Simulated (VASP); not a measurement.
This VASP 6.6.1 run on K3Zn needs a look.

Contents of INCAR:

```
SYSTEM = K3Zn
ALGO = Fast
EDIFF = 1E-7
ENCUT = 520
GGA = PE
ISIF = 2
ISMEAR = -1
LASPH = .TRUE.
LCHARG = .FALSE.
LREAL = .FALSE.
LWAVE = .FALSE.
NELM = 72
PREC = Accurate
SIGMA = 0.05
```

KPOINTS

```
k-points
0
G
  2 2 2
  0 0 0
```

The input POSCAR:

```
K3Zn
1.0
   11.0525100000      0.0000000000      0.0000000000
    0.0000000000     11.0525100000      0.0000000000
    0.0000000000      0.0000000000     10.6104100000
Zn K
1 3
Direct
    0.0000000000      0.0000000000      0.0000000000
    0.0000000000      0.5000000000      0.5000000000
    0.5000000000      0.5000000000      0.0000000000
    0.5000000000      0.0000000000      0.5000000000
```

Potentials or basis: VASP PAW PBE potentials, release 64 (Zn, K_sv).

Command:

```bash
$ cat potpaw_PBE.64/Zn/POTCAR potpaw_PBE.64/K_sv/POTCAR > POTCAR
$ mpirun -np 1 vasp_std > vasp.out
```

OUTCAR:

```text
SYSTEM = K3Zn
   EDIFF = 1E-7
   ENCUT = 520
   GGA = PE
   ISIF = 2
   ISMEAR = -1
   LASPH = .TRUE.
   LREAL = .FALSE.
   NELM = 72
   PREC = Accurate

 ion  position               nearest neighbor table
   1  0.000  0.000  0.000-
   2  0.000  0.500  0.500-
   3  0.500  0.500  0.000-
   4  0.500  0.000  0.500-

  LATTYP: Found a simple tetragonal cell.
[... 173 lines left out ...]
  Direction    XX          YY          ZZ          XY          YZ          ZX
  --------------------------------------------------------------------------------------
  -------------------------------------------------------------------------------------
  Total       -1.1634985     -1.1634985     -1.1681305      0.0000000     -0.0000000      0.0000000
  in kB       -1.4382104     -1.4382104     -1.4439360      0.0000000     -0.0000000      0.0000000
  external PRESSURE =      -1.4401189 kB  Pullay stress =       0.0000000 kB

 VOLUME and BASIS-vectors are now :
 -----------------------------------------------------------------------------
  energy-cutoff  :      520.00
  volume of cell :     1296.15
      direct lattice vectors                 reciprocal lattice vectors
    11.052510000  0.000000000  0.000000000     0.090477186  0.000000000  0.000000000
     0.000000000 11.052510000  0.000000000     0.000000000  0.090477186  0.000000000
     0.000000000  0.000000000 10.610410000     0.000000000  0.000000000  0.094247065

 POSITION                                       TOTAL-FORCE (eV/Angst)
 -----------------------------------------------------------------------------------
      0.00000      0.00000      0.00000         0.000000      0.000000      0.000000
      0.00000      5.52625      5.30520         0.000000      0.000000      0.000000
      5.52625      5.52625      0.00000         0.000000      0.000000      0.000000
      5.52625      0.00000      5.30520         0.000000      0.000000      0.000000
 -----------------------------------------------------------------------------------
    total drift:                                0.000000     -0.000000     -0.000000

  FREE ENERGIE OF THE ION-ELECTRON SYSTEM (eV)
  ---------------------------------------------------
  free  energy   TOTEN  =        -0.7956365238 eV

  energy  without entropy=       -0.6773426481  energy(sigma->0) =       -0.73648959
```

On the terminal:

```text
POSCAR found type information on POSCAR ZnK
 POSCAR found :  2 types and       4 ions
 scaLAPACK will be used
[... 26 lines left out ...]

 soft stop encountered!  aborting job ...
 deleting file STOPCAR
```

Question: Diagnose the run.

Answer: The calculation hadn't finished when its time ran out. The input holds a flaw that was put in on purpose: cell typed in bohr.

Timing: the PBE single point behind this (4 atoms in its input) was stopped at its time limit after 5.3 min of wall time on one MPI rank of Intel Xeon Platinum 8488C (Sapphire Rapids). The host was shared, so the time is rough.
